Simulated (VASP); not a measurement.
# Mg8I15 (a cell with a defect) in VASP: single point with PBE

Aim: the single point of Mg8I15 (a cell with a defect) with PBE.

All numbers are computed with VASP 6.6.1; they aren't measurements. Logs are shortened: lines on timing, memory, paths and dates and some standing lists are left out, and cuts for length are marked.

## Step 1: The cell of the first run

The cell holds a defect, 23 atoms: a = 8.354 Å, b = 8.354 Å, c = 13.801 Å, α = 90.00°, β = 90.00°, γ = 120.00°.

## Step 2: Single point, PBE

The input, INCAR:

```
PREC     = Accurate       # precision mode
ENCUT    = 520            # plane-wave cutoff, eV
EDIFF    = 1E-6           # SCF threshold, eV
ISMEAR   = -1             # smearing method
SIGMA    = 0.05           # smearing width, eV
LREAL    = Auto         
LASPH    = T              # aspherical terms in the spheres
NELM     = 80             # most SCF steps
ALGO     = Normal         # electronic algorithm
ISIF     = 2              # what is computed and relaxed
LWAVE    = F              # write WAVECAR
LCHARG   = F              # write CHGCAR
GGA      = PE             # functional
NBANDS   = 78             # bands
```

The input, KPOINTS:

```
Automatic mesh
0
Gamma
  2 2 1
```

The input, POSCAR:

```
Mg8I15
1.0
    8.3542923900      0.0000002200      0.0000000000
   -4.1771460000      7.2350295500      0.0000000000
    0.0000000000      0.0000000000     13.8014680000
Mg I
8 15
Direct
   -0.0275858186     -0.0474151476     -0.0137813601
    0.0124507155      0.0186541045      0.5002027321
   -0.0128147901      0.4836533118     -0.0059164721
    0.0119127999      0.5192902077      0.5018116189
    0.5103008291      0.0058411493      0.0101490653
    0.5118680628      0.0172077925      0.4998421182
    0.4656535226      0.4708515527      0.0017795208
    0.5137301701      0.5195592998      0.5007872351
    0.1789408837      0.3556520319      0.3829119482
    0.1429823299      0.3142322990      0.8753329718
    0.3448530035      0.1847794698      0.6206837562
    0.1779421420      0.8508526355      0.3799250920
    0.3169414351      0.6595288792      0.1212372481
    0.1686006462      0.8221130158      0.8792922608
    0.3474703560      0.6869568243      0.6217397309
    0.6774670299      0.3490758170      0.3801112316
    1.2172031038      0.1518468894      0.1296362822
    0.6462758883      0.3245097814      0.8759587748
    0.8438205427      0.1835505723      0.6210983498
    0.6805860470      0.8525148111      0.3782467923
    0.7977606470      0.6143023734      0.1184484143
    0.6480171215      0.8120607963      0.8792397302
    0.8455294463      0.6851973139      0.6215315646
```

Potentials or basis: VASP PAW PBE potentials, release 64 (Mg, I).

Launch:

```sh
$ cat potpaw_PBE.64/Mg/POTCAR potpaw_PBE.64/I/POTCAR > POTCAR
$ mpirun -np 1 vasp_std > vasp.out
```

OUTCAR:

```text
PREC = Accurate
   ENCUT = 520
   EDIFF = 1E-6
   ISMEAR = -1
   LREAL = Auto
   LASPH = T
   NELM = 80
   ISIF = 2
   GGA = PE

 ion  position               nearest neighbor table
   1  0.972  0.953  0.986-  17 2.73  22 2.78  14 2.80  10 3.03  21 3.05
   2  0.012  0.019  0.500-  11 2.92   9 2.93  12 2.93  20 2.93  19 2.93  23 2.94
   3  0.987  0.484  0.994-  10 2.87  21 2.89  14 2.92  18 2.96  13 2.96
   4  0.012  0.519  0.502-   9 2.90  23 2.92  12 2.93  19 2.93  15 2.94  16 2.95
   5  0.510  0.006  0.010-  13 2.94  18 2.96  22 3.01  14 3.06
   6  0.512  0.017  0.500-  16 2.91  15 2.92  19 2.93  12 2.93  20 2.94  11 2.94
   7  0.466  0.471  0.002-  21 2.90  10 2.91  18 2.94  13 2.95  22 2.99  17 3.00
   8  0.514  0.520  0.501-   9 2.92  23 2.92  11 2.93  15 2.93  16 2.94  20 2.94
   9  0.179  0.356  0.383-   4 2.90   8 2.92   2 2.93
  10  0.143  0.314  0.875-   3 2.87   7 2.91   1 3.03
  11  0.345  0.185  0.621-   2 2.92   8 2.93   6 2.94
  12  0.178  0.851  0.380-   2 2.93   6 2.93   4 2.93
  13  0.317  0.660  0.121-   5 2.94   7 2.95   3 2.96
  14  0.169  0.822  0.879-   1 2.80   3 2.92   5 3.06
  15  0.347  0.687  0.622-   6 2.92   8 2.93   4 2.94
  16  0.677  0.349  0.380-   6 2.91   8 2.94   4 2.95
  17  0.217  0.152  0.130-   1 2.73   7 3.00
  18  0.646  0.325  0.876-   7 2.94   3 2.96   5 2.96
  19  0.844  0.184  0.621-   6 2.93   2 2.93   4 2.93
  20  0.681  0.853  0.378-   2 2.93   6 2.94   8 2.94
  21  0.798  0.614  0.118-   3 2.89   7 2.90   1 3.05
  22  0.648  0.812  0.879-   1 2.78   7 2.99   5 3.01
  23  0.846  0.685  0.622-   4 2.92   8 2.92   2 2.94

  LATTYP: Found a hexagonal cell.
 ALAT       =     8.3542923900
 C/A-ratio  =     1.6520211833

  Lattice vectors:

 A1 = (   8.3542923900,   0.0000002200,   0.0000000000)
 A2 = (  -4.1771460000,   7.2350295500,   0.0000000000)
 A3 = (   0.0000000000,   0.0000000000,  13.8014680000)

Analysis of symmetry for initial positions (statically):
=====================================================================
 Subroutine PRICEL returns:
 Original cell was already a primitive cell.

 Routine SETGRP: Setting up the symmetry group for a
 hexagonal supercell.

 Subroutine GETGRP returns: Found  1 space group operations
 (whereof  1 operations were pure point group operations)
 out of a pool of 24 trial point group operations.

The static configuration has the point symmetry C_1 .

Analysis of symmetry for dynamics (positions and initial velocities):
=====================================================================
 Subroutine PRICEL returns:
 Original cell was already a primitive cell.

 Routine SETGRP: Setting up the symmetry group for a
 hexagonal supercell.

 Subroutine GETGRP returns: Found  1 space group operations
 (whereof  1 operations were pure point group operations)
 out of a pool of 24 trial point group operations.

The dynamic configuration has the point symmetry C_1 .

 Subroutine INISYM returns: Found  1 space group operations
 (whereof  1 operations are pure point group operations),
 and found     1 'primitive' translations

----------------------------------------------------------------------------------------

                                     Primitive cell

  volume of cell :     834.2098

  direct lattice vectors                    reciprocal lattice vectors
     8.354292390  0.000000220  0.000000000     0.119698945  0.069108214  0.000000000
    -4.177146000  7.235029550  0.000000000    -0.000000004  0.138216434  0.000000000
     0.000000000  0.000000000 13.801468000     0.000000000  0.000000000  0.072456060

  length of vectors
     8.354292390  8.354292387 13.801468000     0.138216434  0.138216434  0.072456060

  position of ions in fractional coordinates (direct lattice)
     0.972414181  0.952584852  0.986218640
     0.012450716  0.018654105  0.500202732
     0.987185210  0.483653312  0.994083528
     0.011912800  0.519290208  0.501811619
     0.510300829  0.005841149  0.010149065
     0.511868063  0.017207793  0.499842118
[... 15 lines left out ...]
     0.648017121  0.812060796  0.879239730
     0.845529446  0.685197314  0.621531565

  ion indices of the primitive-cell ions
   primitive index   ion index
                 1           1
                 2           2
                 3           3
                 4           4
                 5           5
                 6           6
[... 15 lines left out ...]
                22          22
                23          23

----------------------------------------------------------------------------------------

 KPOINTS: Automatic mesh

Automatic generation of k-mesh.
 Grid dimensions read from file:
 generate k-points for:    2    2    1

 Generating k-lattice:

  Cartesian coordinates                     Fractional coordinates (reciprocal lattice)
     0.059849472  0.034554107  0.000000000     0.500000000 -0.000000000  0.000000000
    -0.000000002  0.069108217  0.000000000     0.000000000  0.500000000  0.000000000
     0.000000000  0.000000000  0.072456060     0.000000000  0.000000000  1.000000000

  Length of vectors
     0.069108217  0.069108217  0.072456060

  Shift w.r.t. Gamma in fractional coordinates (k-lattice)
     0.000000000  0.000000000  0.000000000

 Subroutine IBZKPT returns following result:
 ===========================================

 Found      4 irreducible k-points:

 Following reciprocal coordinates:
            Coordinates               Weight
  0.000000  0.000000  0.000000      1.000000
  0.500000  0.000000  0.000000      1.000000
  0.000000  0.500000  0.000000      1.000000
  0.500000  0.500000  0.000000      1.000000
   k-points           NKPTS =      4   k-points in BZ     NKDIM =      4   number of bands    NBANDS=     78
   number of dos      NEDOS =    301   number of ions     NIONS =     23
   total plane-waves  NPLWV = 442368
   dimension x,y,z NGX =    64 NGY =   64 NGZ =  108
   dimension x,y,z NGXF=   128 NGYF=  128 NGZF=  216
   ions per type =               8  15
   NGX,Y,Z   is equivalent  to a cutoff of  12.74, 12.74, 13.01 a.u.
   NGXF,Y,Z  is equivalent  to a cutoff of  25.47, 25.47, 26.02 a.u.
 SYSTEM =  unknown system
   PREC   = accura    normal or accurate (medium, high low for compatibility)
   ISTART =      0    job   : 0-new  1-cont  2-samecut
   ICHARG =      2    charge: 1-file 2-atom 10-const
   ISPIN  =      1    spin polarized calculation?
   LNONCOLLINEAR =      F non collinear calculations
   LSORBIT =      F    spin-orbit coupling
   LASPH  =      T    aspherical Exc in radial PAW
   ENCUT  =  520.0 eV  38.22 Ry    6.18 a.u.  15.53 15.53 25.66*2*pi/ulx,y,z
   NELM   =     80;   NELMIN=  2; NELMDL= -5     # of ELM steps
   EDIFF  = 0.1E-05   stopping-criterion for ELM
   LREAL  =      T    real-space projection
   EDIFFG = 0.1E-04   stopping-criterion for IOM
   NSW    =      0    number of steps for IOM
   IBRION =     -1    ionic relax: 0-MD 1-quasi-New 2-CG
   NFREE  =      0    steps in history (QN), initial steepest desc. (CG)
   ISIF   =      2    stress and relaxation
   ISYM   =      2    0-nonsym 1-usesym 2-fastsym
   POTIM  = 0.5000    time-step for ionic-motion
   TEBEG  =    0.0;   TEEND  =   0.0 temperature during run
   PSTRESS=    0.0 pullay stress
   NELECT =     121.0000    total number of electrons
   NUPDOWN=      -1.0000    fix difference up-down
   EMIN   =  10.00;   EMAX   =-10.00  energy-range for DOS
   EFERMI =   0.00;   METHOD = LEGACY
   ISMEAR =    -1;   SIGMA  =   0.05  broadening in eV -4-tet -1-fermi 0-gaus
   EFERMI_NEDOS =   21; number of points for ismear=-14 and -15
   IALGO  =     38    algorithm
   IMIX   =      4    mixing-type and parameters
     AMIX     =   0.40;   BMIX     =  1.00
     AMIX_MAG =   1.60;   BMIX_MAG =  1.00
  volume/ion in A,a.u.               =      36.27       244.76
  Fermi-wavevector in a.u.,A,eV,Ry     =   0.860158  1.625463 10.066565  0.739872
  Thomas-Fermi vector in A             =   1.977621
   LORBIT       =      0    0 simple, 1 ext, 2 COOP (PROOUT), +10 PAW based schemes
   GGA     = PE    functional components
   LHFCALC =     F    Hartree Fock is set to
   AEXX    =    0.0000 exact exchange contribution
   IVDW    =     0    specifies the selected vdW correction
   LEPSILON=     F    determine dielectric tensor
   LRPA    =     F    only Hartree local field effects (RPA)
 non-spin polarized calculation
  energy-cutoff  :      520.00
  volume of cell :      834.21
 maximum number of plane-waves:     22455
 NGX is ok and might be reduce to    64
   NGX = 31   NGY = 31   NGZ = 51

 number of electron     121.0000001 magnetization

 Free energy of the ion-electron system (eV)
  ---------------------------------------------------
  ext. energy  EPLUGINS =         0.00000000
  ---------------------------------------------------
  free energy    TOTEN  =       -56.56103778 eV

  energy without entropy =      -56.51536990  energy(sigma->0) =      -56.53820384

 E-fermi :   4.5426     XC(G=0):  -7.9147

 val. band max:        3.9751835762   @ k =   0.0000   0.0000   0.0000
 cond. band min:       4.5462081517   @ k =   0.5000   0.0000   0.0000
 fundamental gap:      0.5710245755
 Fermi energy:         4.5425999706

 k-point     1 :       0.0000    0.0000    0.0000
  band No.  band energies     occupation
      1     -10.2211      2.00000
      2     -10.0709      2.00000
      3      -9.7229      2.00000
      4      -9.6181      2.00000
      5      -9.5728      2.00000
      6      -9.5650      2.00000
[... 64 lines left out ...]
     71       6.5736      0.00000
     72       6.8163      0.00000

 k-point     2 :       0.5000    0.0000    0.0000
  band No.  band energies     occupation
      1      -9.9659      2.00000
      2      -9.9342      2.00000
      3      -9.8395      2.00000
      4      -9.8216      2.00000
      5      -9.6310      2.00000
      6      -9.5851      2.00000
[... 64 lines left out ...]
     71       7.1850      0.00000
     72       7.2691      0.00000

 k-point     3 :       0.0000    0.5000    0.0000
  band No.  band energies     occupation
      1      -9.9939      2.00000
      2      -9.9183      2.00000
      3      -9.8586      2.00000
      4      -9.7724      2.00000
      5      -9.6449      2.00000
      6      -9.5936      2.00000
[... 64 lines left out ...]
     71       7.1740      0.00000
     72       7.2365      0.00000

 k-point     4 :       0.5000    0.5000    0.0000
  band No.  band energies     occupation
      1      -9.9633      2.00000
      2      -9.9335      2.00000
      3      -9.8415      2.00000
      4      -9.8171      2.00000
      5      -9.6292      2.00000
      6      -9.5984      2.00000
[... 64 lines left out ...]
     71       7.2650      0.00000
     72       7.3244      0.00000
 [bands above 72 left out]

------------------------ aborting loop because EDIFF is reached ----------------------------------------

  FORCE on cell =-STRESS in cart. coord.  units (eV):
  Direction    XX          YY          ZZ          XY          YZ          ZX
  --------------------------------------------------------------------------------------
  -------------------------------------------------------------------------------------
  Total        2.8884975      3.5776847      5.5869166     -1.2551890      0.5401444      1.0300544
  in kB        5.5476276      6.8712758     10.7301921     -2.4107070      1.0373974      1.9783151
  external PRESSURE =       7.7163652 kB  Pullay stress =       0.0000000 kB

 VOLUME and BASIS-vectors are now :
 -----------------------------------------------------------------------------
  energy-cutoff  :      520.00
  volume of cell :      834.21
      direct lattice vectors                 reciprocal lattice vectors
     8.354292390  0.000000220  0.000000000     0.119698945  0.069108214  0.000000000
    -4.177146000  7.235029550  0.000000000    -0.000000004  0.138216434  0.000000000
     0.000000000  0.000000000 13.801468000     0.000000000  0.000000000  0.072456060

 POSITION                                       TOTAL-FORCE (eV/Angst)
 -----------------------------------------------------------------------------------
      4.14475      6.89198     13.61126        -0.036596      0.032317      0.017739
      0.02610      0.13496      6.90353        -0.006007      0.004866     -0.001625
      6.22694      3.49925     13.71981        -0.074269      0.024464     -0.013472
     -2.06963      3.75708      6.92574        -0.006835     -0.001828      0.000985
      4.23880      0.04226      0.14007         0.008854     -0.018552     -0.007151
      4.20442      0.12450      6.89855        -0.005278      0.005547      0.001556
[... 15 lines left out ...]
      2.02163      5.87528     12.13480        -0.010521     -0.040052      0.017291
      4.20163      4.95742      8.57805        -0.008012     -0.013192     -0.021072
 -----------------------------------------------------------------------------------
    total drift:                                0.017662      0.011465      0.000735

  FREE ENERGIE OF THE ION-ELECTRON SYSTEM (eV)
  ---------------------------------------------------
  free  energy   TOTEN  =       -56.5610377802 eV

  energy  without entropy=      -56.5153698956  energy(sigma->0) =      -56.53820384
```

It took 5.3 min on 1 thread of AMD EPYC 9R14 (Zen 4), shared host; peak memory 0.85 GiB.

Results:

| Quantity | Value |
| --- | --- |
| Free energy | -56.5610 eV |
| Pressure | 0.8 GPa |
| Largest force | 0.516 eV/Å |

Forces in eV/Å, atoms in the order of the input:
```
Mg  -0.037  0.032  0.018
Mg  -0.006  0.005 -0.002
Mg  -0.074  0.024 -0.013
Mg  -0.007 -0.002  0.001
Mg   0.009 -0.019 -0.007
Mg  -0.005  0.006  0.002
Mg  -0.069 -0.029  0.044
Mg  -0.006 -0.002 -0.007
I   -0.007 -0.024 -0.014
I   -0.064 -0.022  0.018
I   -0.002 -0.007 -0.012
I    0.002 -0.007  0.012
I   -0.059 -0.009 -0.005
I   -0.026 -0.013  0.011
I    0.002 -0.017 -0.023
I   -0.004  0.003 -0.004
I    0.510  0.046 -0.068
I   -0.070 -0.010  0.055
I   -0.011 -0.013 -0.012
I   -0.005 -0.002  0.006
I   -0.051  0.113  0.006
I   -0.011 -0.040  0.017
I   -0.008 -0.013 -0.021
```

Stress tensor (GPa, compression positive):
```
 0.55 -0.24  0.20
-0.24  0.69  0.10
 0.20  0.10  1.07
```

Levels at points of the mesh, in eV from the Fermi level:
```tsv
k point	band 56	band 57	band 58	band 59	band 60	band 61	band 62	band 63	band 64	band 65
(0.00, 0.00, 0.00)	-3.08	-2.96	-2.89	-2.87	-2.79	-0.57	0.69	0.75	0.76	0.82
(0.50, 0.00, 0.00)	-3.13	-3.08	-3.06	-2.93	-2.85	0.00	0.83	1.43	1.45	1.57
(0.00, 0.50, 0.00)	-3.18	-3.07	-3.04	-3.02	-2.96	0.04	0.74	1.28	1.39	1.55
(0.50, 0.50, 0.00)	-3.18	-3.08	-3.07	-3.00	-2.96	0.06	0.98	1.20	1.37	1.56
```

Caveat: the k points lie up to 0.46 Å⁻¹ apart; spin-orbit coupling is left out, which moves the levels of the heavy elements; an odd number of electrons without spin polarisation forces a metal; a magnetic or distorted state may lie lower.
